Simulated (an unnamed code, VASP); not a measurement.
# Cross-check of BiAs between VASP and the unnamed code, part 2 of 3

Wanted: the spread between two codes on one cell, functional and k mesh. The cell is invented: As first built, before any earlier steps moved the atoms: it takes the AlAs structure with some of its atoms replaced by other elements, volume scaled by an estimate. It may not be a known or stable phase. The cell comes out of the VASP series on this material, whose earlier steps may have relaxed, scaled or displaced it; both programs get it as it stands.

VASP 6.6.1 and the unnamed code.

So far: Starting point; VASP: band structure, HSE06.

**3. The unnamed code: band structure, HSE06**

Level of this step: the unnamed code beside VASP: Kohn-Sham DFT, plane waves, HSE06 (unnamed code).

The unnamed code runs on its default PAW (the set named soft_2) files.

The same cell, functional, mesh and smearing now go to the unnamed code, which takes its cutoff from its data sets.

Input file input.yaml:

```yaml
crystal:
  lattice:
    - [5.0716037739, -9.1e-08, 0.0]
    - [-2.5358025406, 4.3921383167, 0.0]
    - [0.0, 0.0, 6.3422180812]
  atoms:
    - { symbol: Bi, position: [0.33333333, 0.66666667, 0.9681709195] }
    - { symbol: Bi, position: [0.66666667, 0.33333333, 0.4681709195] }
    - { symbol: As, position: [0.33333333, 0.66666667, 0.4078290805] }
    - { symbol: As, position: [0.66666667, 0.33333333, 0.9078290805] }
hamiltonian:
  xc: { exchange: pbe, correlation: pbe, exx: { coeff: 0.25, omega: 0.2 } }
  pseudopotentials: { kind: paw }
kpoints:
  mp_grid: { grid: [3, 3, 2] }
  band_path:
    path:
      - [0.0, 0.0, 0.0]
      - [0.4, 0.0, 0.0]
      - [0.4, 0.2, 0.0]
      - [0.2, 0.2, 0.0]
      - [0.06667, 0.06667, 0.0]
      - [0.0, 0.0, 0.1]
      - [0.0, 0.0, 0.5]
      - [0.4, 0.0, 0.5]
      - [0.4, 0.2, 0.5]
      - [0.2, 0.2, 0.5]
      - [0.5, 0.0, 0.4]
      - [0.33333, 0.33333, 0.0]
      - [0.33333, 0.33333, 0.5]
    npoints: 1
scf:
  occupations: { method: gaussian, width: 0.02 }
  n_extra_bands: 8
output:
  forces: true
  stress: true
  eigenvalues: true
```

Command:

```sh
$ dft run input.yaml --threads 4 --pin off --max-ram 9216MiB --backend cpu --events-out ev --progress --plain --runs-dir out
```

Numbers of over 12 decimals in the logs are rounded to 6 here.

The log of the run:

```text
Warning: the atoms were moved onto the symmetric positions of the space group found under crystal.symmetry.tolerance 1.0e-5 (fractional; no operation is sought that the atoms, as they stand in a round, miss by more than twice it, and no atom is moved by as much as it), and the run uses the moved positions. Before a round's move an operation carried an atom to 5.07e-8 Å from where it should land, the largest such dist [...]
Warning: output.stress: scf.convergence.dr2_threshold = 1e-7 eV (the SCF's general default) is looser than the 4e-10 eV advised for a printed stress (1e-10 eV for each atom of the cell: 4). What an SCF threshold leaves in a stress goes as its square root, and in the free energy as the threshold itself, and one threshold admits the most on a small cell: [figures from the program's tests cut] Set scf.convergence.dr2_threshold to 4e-10 eV or tighter. The threshold is an SCF's pass mark: one that does not reach it within its budget of iterations ends unconverged, or closes short of it on a stop that the run arms, and scf.convergence.dr2_threshold's page says what that costs each kind of run
Warning: output.stress: scf.exx.energy_threshold = 1e-6 eV is looser than the 4e-8 eV advised for a stress under a hybrid functional (1e-8 eV for each atom of the cell: 4). Every SCF of the exchange loop can meet its threshold on dr2 while the loop round them stops early: no threshold on dr2 bounds what that leaves in the stress. Set scf.exx.energy_threshold to 4e-8 eV or tighter. The threshold is the loop's pass mark: a loop that does not reach it within its budget of cycles ends unconverged, and scf.exx.energy_threshold's page has the law
scf.n_extra_bands = 8 over 30 filled bands (N_el = 60.0): the run solves 38 bands
Engine: dft, aarch64-unknown-linux-gnu
Pseudopotentials: kind: paw
Pseudopotential: Bi, paw, valence charge 15, recommended cutoff 420 eV (normal), Bi.paw
Pseudopotential: As, paw, valence charge 15, recommended cutoff 420 eV (normal), As.paw
Functional definition: unnamed
  parameter a_1 = 0.25
  parameter omega_1 = 0.2/angstrom
  exchange = pbe_x + (-a_1)*pbe_x_sr(omega_1) + a_1*exact_x_sr(omega_1)
  correlation = pbe_c
Crystal: 4 atoms, lattice volume = 141.274 Å³
Basis set: ecut = 420 eV, 2763 PW (Γ), exchange–correlation on 72×72×90 points (8 copies of the dense FFT grid, shifted against one another)
Bands: 38, of which v1, the nominal top of the filled ones, is band 30 counted from 1 (29 counted from 0)
Symmetry: 12 space group operations
Space group: P63mc (ITA 186), of the structure as read, at distance tolerance 5.2e-5 Å
k-points: 6 of 18
Non-local potential: Bi, projectors of the file, l = 0: 2, l = 1: 2, l = 2: 2, l = 3: 2
Non-local potential: As, projectors of the file, l = 0: 2, l = 1: 2, l = 2: 3, l = 3: 1
PAW form: soft (Blöchl's): semilocal exchange-correlation on the pseudo side does not see the compensation charge
PAW frozen core: Bi, regenerated for the run's functional, and the local potential with it (the file was generated under x = pbe(κ = 0.804, μ = 0.219515), c = pbe(β = 0.066725))
PAW frozen core: As, regenerated for the run's functional, and the local potential with it (the file was generated under x = pbe(κ = 0.804, μ = 0.219515), c = pbe(β = 0.066725))
PAW one-centre angular grid: Bi, 590 points (default); XC on 64 Gauss nodes
PAW one-centre angular grid: As, 590 points (default); XC on 64 Gauss nodes
Initial density: superposition of atomic densities (neutral atoms: chi_scale 0, normalization atom), corrected by the library's trained network
Initial wavefunctions: pseudopotential atomic-orbital guess
Functional: x = pbe(κ = 0.804, μ = 0.219515), c = pbe(β = 0.066725), warm-up for x = pbe(κ = 0.804, μ = 0.219515) + 0.25 (exact − pbe) at short range (hse, ω = 0.2 Å⁻¹), c = pbe(β = 0.066725)
SCF iter   1: F=—  HF=-34504.890984 eV  |F-HF|=—  |Δ(HF+E_count)|=         —  Δρ=1.77e-3  dr2=4.58e-3  ethr=1.77e-3  ⟨swp⟩=10.0  Hψ=934  notcnv=0
preconditioner: auto → none  [insulator: Δε(μ)=0.564 eV  Ē_g=8.932 eV  σ=0.020 eV  W_gap=1.00  n_scr=22 (ndim 8)  ℏωp=14.0 eV  f_vac=0.138  D(μ)=0.00/eV (n_scr^D=0)]
SCF iter   2: F=—  HF=-34504.893601 eV  |F-HF|=—  |Δ(HF+E_count)|=   2.62e-3  Δρ=8.20e-4  dr2=9.15e-4  ethr=7.63e-6  ⟨swp⟩=5.3  Hψ=748  notcnv=0  defer=5
SCF iter   3: F=—  HF=-34504.894375 eV  |F-HF|=—  |Δ(HF+E_count)|=   7.73e-4  Δρ=3.35e-4  dr2=2.98e-4  ethr=1.52e-6  ⟨swp⟩=3.5  Hψ=522  notcnv=0  defer=2
iter 4 solved again at ethr=3.36e-8 eV; its pass at ethr=4.96e-7 eV (dr2=2.02e-5 eV) is discarded
SCF iter   4: F=-34504.894343 eV  HF=-34504.894343 eV  |F-HF|=2.94e-7  |Δ(HF+E_count)|=   3.17e-5  Δρ=1.10e-4  dr2=2.08e-5  ethr=3.36e-8  ⟨swp⟩=3.2  Hψ=969  notcnv=0  defer=1
SCF 1 stopped early in 4 iterations: F = -34504.894343 eV  dr2 = 2.08e-5
  greatest PAW one-centre occupation: 0.999 electrons in one spin orbital (limit 2), on the As atom at site 3 (counted from 0), in its partial waves of l = 2
Initial density: handed on by an earlier stage of this run
Initial wavefunctions: those handed on with the density
Functional: x = pbe(κ = 0.804, μ = 0.219515) + 0.25 (exact − pbe) at short range (hse, ω = 0.2 Å⁻¹), c = pbe(β = 0.066725)
Exchange kernel: α = 0.2500, screened, ω = 0.2000 Å⁻¹, Wigner–Seitz truncation, v(0) = 1086.6922 eV·Å³, q-mesh 3×3×2, nearest image of the exchange supercell L = 12.68 Å, pair-density grid 24×24×30, without the augmentation charges, whose exchange is taken in its separable form by FFT convolution over the k-point mesh (sized by the pseudopotential files, 30×30×45 at the most), smooth part of the exact exchange by density-matrix convolution
Frozen-core exchange: fock
SCF iter   1: F=—  HF=-34514.368461 eV  |F-HF|=—  |Δ(HF+E_count)|=         —  Δρ=4.63e-3  dr2=1.59e-2  ethr=3.47e-7  ⟨swp⟩=10.5  Hψ=1267  notcnv=0
preconditioner: auto → none  [insulator: Δε(μ)=0.759 eV  Ē_g=10.010 eV  σ=0.020 eV  W_gap=1.00  n_scr=22 (ndim 8)  ℏωp=14.0 eV  f_vac=0.145  D(μ)=0.00/eV (n_scr^D=0)]
SCF iter   2: F=—  HF=-34514.353592 eV  |F-HF|=—  |Δ(HF+E_count)|=   1.49e-2  Δρ=2.03e-3  dr2=4.98e-3  ethr=3.47e-7  ⟨swp⟩=4.3  Hψ=830  notcnv=0
SCF iter   3: F=—  HF=-34514.352966 eV  |F-HF|=—  |Δ(HF+E_count)|=   6.26e-4  Δρ=8.11e-4  dr2=2.11e-3  ethr=3.47e-7  ⟨swp⟩=4.3  Hψ=699  notcnv=0
SCF iter   4: F=—  HF=-34514.364774 eV  |F-HF|=—  |Δ(HF+E_count)|=   1.18e-2  Δρ=8.14e-4  dr2=5.64e-4  ethr=3.47e-7  ⟨swp⟩=4.3  Hψ=849  notcnv=0
SCF iter   5: F=—  HF=-34514.364629 eV  |F-HF|=—  |Δ(HF+E_count)|=   1.45e-4  Δρ=1.86e-4  dr2=5.77e-5  ethr=3.47e-7  ⟨swp⟩=3.0  Hψ=571  notcnv=0
SCF iter   6: F=—  HF=-34514.364817 eV  |F-HF|=—  |Δ(HF+E_count)|=   1.88e-4  Δρ=9.24e-5  dr2=9.64e-6  ethr=5.14e-8  ⟨swp⟩=4.0  Hψ=524  notcnv=0
SCF iter   7: F=-34514.364816 eV  HF=-34514.364816 eV  |F-HF|=1.05e-7  |Δ(HF+E_count)|=   1.20e-6  Δρ=2.09e-5  dr2=1.98e-6  ethr=1.35e-8  ⟨swp⟩=3.3  Hψ=547  notcnv=0
SCF 2 stopped early in 7 iterations: F = -34514.364816 eV  dr2 = 1.98e-6
  Residual-converged pass: ⟨swp⟩=4.0  Hψ=664  notcnv=0  max |occ|·‖R‖ = 6.0e-6 eV (tolerance 6.7e-6 eV)  dr2=1.99e-6  dr2_onsite=1.07e-7  max |Δocc| = 4.7e-162
hybrid outer 1: dexx = +1.377e-2 eV, tail = 8.97e-5 eV
Exchange kernel: α = 0.2500, screened, ω = 0.2000 Å⁻¹, Wigner–Seitz truncation, v(0) = 1086.6922 eV·Å³, q-mesh 3×3×2, nearest image of the exchange supercell L = 12.68 Å, pair-density grid 24×24×30, without the augmentation charges, whose exchange is taken in its separable form by FFT convolution over the k-point mesh (sized by the pseudopotential files, 30×30×45 at the most), smooth part of the exact exchange by density-matrix convolution
Frozen-core exchange: fock
SCF iter   1: F=—  HF=-34514.365087 eV  |F-HF|=—  |Δ(HF+E_count)|=         —  Δρ=3.72e-5  dr2=1.95e-6  ethr=7.47e-7  ⟨swp⟩=3.8  Hψ=488  notcnv=0
preconditioner: auto → none  [insulator: Δε(μ)=0.760 eV  Ē_g=10.014 eV  σ=0.020 eV  W_gap=1.00  n_scr=22 (ndim 8)  ℏωp=14.0 eV  f_vac=0.145  D(μ)=0.00/eV (n_scr^D=0)]
SCF iter   2: F=—  HF=-34514.365089 eV  |F-HF|=—  |Δ(HF+E_count)|=   1.81e-6  Δρ=1.79e-5  dr2=3.61e-7  ethr=2.89e-9  ⟨swp⟩=4.0  Hψ=704  notcnv=0
SCF iter   3: F=—  HF=-34514.365090 eV  |F-HF|=—  |Δ(HF+E_count)|=   9.61e-7  Δρ=7.00e-6  dr2=6.60e-8  ethr=3.17e-10  ⟨swp⟩=4.2  Hψ=649  notcnv=0
SCF iter   4: F=—  HF=-34514.365090 eV  |F-HF|=—  |Δ(HF+E_count)|=  5.09e-11  Δρ=1.24e-6  dr2=2.89e-8  ethr=5.89e-11  ⟨swp⟩=3.2  Hψ=476  notcnv=0
SCF iter   5: F=—  HF=-34514.365090 eV  |F-HF|=—  |Δ(HF+E_count)|=   1.51e-7  Δρ=1.55e-6  dr2=5.63e-9  ethr=2.55e-12  ⟨swp⟩=4.5  Hψ=725  notcnv=0
SCF iter   6: F=—  HF=-34514.365090 eV  |F-HF|=—  |Δ(HF+E_count)|=   4.62e-9  Δρ=5.84e-7  dr2=1.65e-9  ethr=2.55e-12  ⟨swp⟩=4.0  Hψ=587  notcnv=0
SCF iter   7: F=—  HF=-34514.365090 eV  |F-HF|=—  |Δ(HF+E_count)|=   8.61e-9  Δρ=4.29e-7  dr2=8.32e-10  ethr=1.00e-12  ⟨swp⟩=3.8  Hψ=548  notcnv=0
SCF iter   8: F=-34514.365090 eV  HF=-34514.365090 eV  |F-HF|=3.64e-11  |Δ(HF+E_count)|=   1.44e-9  Δρ=1.55e-7  dr2=5.74e-11  ethr=1.00e-12  ⟨swp⟩=3.0  Hψ=443  notcnv=0
SCF 3 converged in 8 iterations: F = -34514.365090 eV  dr2 = 5.74e-11
  Residual-converged pass: ⟨swp⟩=3.0  Hψ=518  notcnv=0  max |occ|·‖R‖ = 5.8e-7 eV (tolerance 6.3e-7 eV)  dr2=5.41e-11  dr2_onsite=1.44e-11  max |Δocc| = 9.6e-166
  greatest PAW one-centre occupation: 0.999 electrons in one spin orbital (limit 2), on the As atom at site 2 (counted from 0), in its partial waves of l = 2
hybrid outer 2: dexx = +1.452e-6 eV, tail = 4.01e-8 eV, Δε = 3.07e-3 eV (about 1.10e-4 eV left of the loop's levels), ΔF = 5.39e-3 eV/Å (tail 8.67e-4)
NSCF: frozen V_eff on 13 k-points
hybrid SCF converged: 2 outer / 15 inner (+4 warm-up), last move |dexx| = 1.45e-6 eV, tail = 4.01e-8 eV
Stability not checked: this state was not tested for a lower state beside it, because the functional holds exact exchange (a hybrid, or Hartree-Fock), whose exchange loop this test does not read (fock_operator; see scf.lower_state_search)
Free energy (F): -34514.365090 eV
Frozen-core exchange: fock
Harris-Foulkes:  -34514.365090 eV  (|F-HF|=3.64e-11)
Internal energy: -34514.365090 eV  (E = F + TS)
E sigma→0 (E₀):  -34514.365090 eV
Fermi energy:    7.348566 eV
--- Per-component energies (eV) ---
  E_band       = -985.988284
  E_kinetic    = 801.907167
  E_local      = -7783.136642  (includes V_loc(G=0)·N_el)
  E_nonlocal   = -219.769714
  E_hartree    = 3452.940607
  E_xc         = -368.901471
  E_vxc        = -354.881419  (∫ρ·V_xc dr)
  E_exx        = -192.136527  (= α·E_x^exact, valence–valence)
  E_paw        = -24901.011665  (= ΣΔE_a)
  E_vpaw       = 48.284470  (= ΣTr[D̂ρ^β])
  E_aug_tail   = -0.000849  (compensation charges beyond the density's cutoff)
  E_ewald      = -5303.040473
  E_core_change = -1.215523  (= ΣΔE_core)
  E_smearing   = -0.000000  (= −TS)
  E_closure    = -0.000000  (closes the sum)
  Σ components = -34514.365090   (vs F -34514.365090, Δ=0.00e0)
--- Forces (eV/Å), atoms counted from 1 ---
  atom   1  Bi     0.00000000     0.00000000     0.29786216
  atom   2  Bi    -0.00000000    -0.00000000     0.29786216
  atom   3  As     0.00000000    -0.00000000    -0.29808157
  atom   4  As    -0.00000000     0.00000000    -0.29808157
  max |Σ_I F_I| component: 4.39e-4 eV/Å
--- Stress (GPa, compression-positive) ---
       -3.231461       0.000000       0.000000
        0.000000      -3.231461       0.000000
        0.000000       0.000000       2.247673
  P = ⅓ Tr σ = -1.4051 GPa (-14.051 kbar)
--- Band table (eV; the first three rows and the last of 6) ---
  k-point 0: bands = [... 26 lower, 3.4252, 5.2418, 5.3036, 5.3036, 7.7282, 7.7282, 10.0078, 10.0078, ... 4 higher]
  k-point 1: bands = [... 26 lower, 4.2024, 4.2024, 4.9039, 4.9039, 8.6776, 8.6776, 8.6776, 8.6776, ... 4 higher]
  k-point 2: bands = [... 26 lower, 4.0197, 4.6119, 4.7021, 6.3310, 8.4492, 9.4165, 10.4466, 11.2769, ... 4 higher]
  k-point 5: bands = [... 26 lower, 5.2234, 5.2234, 6.8669, 6.8669, 8.2976, 8.2976, 8.8179, 8.8179, ... 4 higher]
```

Wall time 55 s (4 threads of Arm Neoverse V1, shared host); peak memory 1.1 GiB.

In the SCF lines HF is the Harris–Foulkes energy and dr2 the Hartree energy of the density residual, in eV; the loop may stop once dr2 is under the threshold and the program's other checks hold. Hψ counts applications of the Hamiltonian.

**4. Differences**

Known differences besides the PAW data sets themselves: exact exchange at q = 0 is treated differently, which shows on coarse meshes; VASP keeps PBE cores, the unnamed code makes them for the functional; the data sets hold 60 valence electrons in the unnamed code (default PAW (the set named soft_2) files) and 40 in VASP; the cutoff is 420 eV in the unnamed code and 400 eV in VASP; VASP takes a coarser grid for exact exchange (PRECFOCK = Fast). Total energies have different zeros and are not compared.

Both answers:

```
                     quantity  unnamed  VASP  difference
gap over the path points (eV)   0.287  0.303      -0.016
```

Forces (eV/Å; atoms numbered as in POSCAR):

```
atom       unnamed x, y, z          VASP x, y, z
 Bi1   0.000, 0.000, 0.298   0.000, 0.000, 0.295
 Bi2   0.000, 0.000, 0.298   0.000, 0.000, 0.295
 As3  0.000, 0.000, -0.298  0.000, 0.000, -0.295
 As4  0.000, 0.000, -0.298  0.000, 0.000, -0.295
```

Levels at points of the path, from each program's valence-band top (eV; 4 filled, then empty):

```
k (reciprocal lattice)                                 unnamed                                    VASP
     0.000 0.000 0.000  -3.98 -2.16 -2.10 -2.10 0.33 0.33 2.60  -3.96 -2.15 -2.08 -2.08 0.34 0.34 2.62
     0.400 0.000 0.000  -3.64 -2.80 -2.76 -0.97 1.53 2.37 3.36  -3.62 -2.79 -2.74 -0.97 1.54 2.38 3.36
     0.400 0.200 0.000   -4.07 -3.34 -1.55 0.00 1.12 2.50 2.65   -4.05 -3.32 -1.54 0.00 1.14 2.51 2.65
     0.200 0.200 0.000  -3.39 -2.99 -2.18 -0.56 0.51 2.26 2.53  -3.37 -2.98 -2.17 -0.55 0.53 2.27 2.54
     0.067 0.067 0.000  -3.64 -2.35 -2.22 -1.85 0.29 0.62 2.56  -3.62 -2.34 -2.21 -1.84 0.30 0.64 2.57
     0.000 0.000 0.100  -3.94 -2.17 -2.17 -2.01 0.37 0.37 2.52  -3.93 -2.15 -2.15 -2.00 0.39 0.39 2.53
     0.000 0.000 0.500  -3.20 -3.20 -2.50 -2.50 1.27 1.27 1.27  -3.18 -3.18 -2.48 -2.48 1.29 1.29 1.29
     0.400 0.000 0.500  -2.80 -2.80 -1.65 -1.65 0.83 0.83 2.60  -2.79 -2.79 -1.64 -1.64 0.84 0.84 2.61
     0.400 0.200 0.500  -2.29 -2.29 -0.93 -0.93 0.70 0.70 1.97  -2.28 -2.28 -0.93 -0.93 0.72 0.72 1.99
     0.200 0.200 0.500  -2.60 -2.60 -1.27 -1.27 0.69 0.69 1.77  -2.59 -2.59 -1.25 -1.25 0.70 0.70 1.79
```

The forces differ by 1.7 meV/Å r.m.s., which is 1.0 % of the r.m.s. force of 0.17 eV/Å (both taken over all components). Among the levels compared (up to four filled and three empty ones at each point), filled levels agree within 19 meV and empty ones within 19 meV.

**5. The unnamed code: band structure, r2SCAN0**

The same path points are solved in both programs, so levels can be compared one by one.

The cell comes out of the VASP series on this material, whose earlier steps may have relaxed, scaled or displaced it; both programs get it as it stands.

Changes to input.yaml since step 3:

```diff
@@ -11,3 +11,3 @@
 hamiltonian:
-  xc: { exchange: pbe, correlation: pbe, exx: { coeff: 0.25, omega: 0.2 } }
+  xc: r2scan0
   pseudopotentials: { kind: paw }
@@ -21,3 +21,3 @@
       - [0.2, 0.2, 0.0]
-      - [0.06667, 0.06667, 0.0]
+      - [0.13333, 0.13333, 0.0]
       - [0.0, 0.0, 0.1]
@@ -38 +38,5 @@
   eigenvalues: true
+  write_density: true
+  write_potential: true
+  elf: true
+  volumetric_format: npy
```

The log of the run:

```text
[...]
Crystal: 4 atoms, lattice volume = 141.274 Å³
Basis set: ecut = 500 eV, 3587 PW (Γ), exchange–correlation on 160×160×192 points (64 copies of the dense FFT grid, shifted against one another)
Bands: 38, of which v1, the nominal top of the filled ones, is band 30 counted from 1 (29 counted from 0)
Symmetry: 12 space group operations
[...]
k-points: 6 of 18
[...]
P = ⅓ Tr σ = -1.9714 GPa (-19.714 kbar)
--- Band table (eV; the first three rows and the last of 6) ---
  k-point 0: bands = [... 26 lower, 2.8750, 4.7669, 4.8000, 4.8000, 7.9760, 7.9760, 10.3297, 10.3297, ... 4 higher]
  k-point 1: bands = [... 26 lower, 3.6736, 3.6736, 4.4005, 4.4005, 8.9596, 8.9596, 8.9596, 8.9596, ... 4 higher]
  k-point 2: bands = [... 26 lower, 3.5047, 4.1270, 4.1657, 5.9224, 8.7091, 9.7353, 10.8097, 11.6531, ... 4 higher]
  k-point 5: bands = [... 26 lower, 4.6995, 4.6995, 6.5445, 6.5445, 8.6101, 8.6101, 9.1193, 9.1193, ... 4 higher]
[key lines of the parts left out:]
Free energy (F): -34543.662116 eV
Fermi energy:    7.295774 eV
```

Run time: 74 s. Hardware: 4 threads; peak memory 1.6 GiB; 4.5 min of CPU time.

[end of part 2 of 3]

[Lines on the potential files, build, host, timing and source positions are cut from VASP's logs without a mark.]

[Logs are printed without paths, hosts, clocks, repeated set-up lines and the standing remarks that a program may print on its own settings, such as how far it seeks lower states.]

[Hosts, paths, dates, database ids (printed as entryN), source tags and the programs' standing remarks are cut or masked in the printed files.]
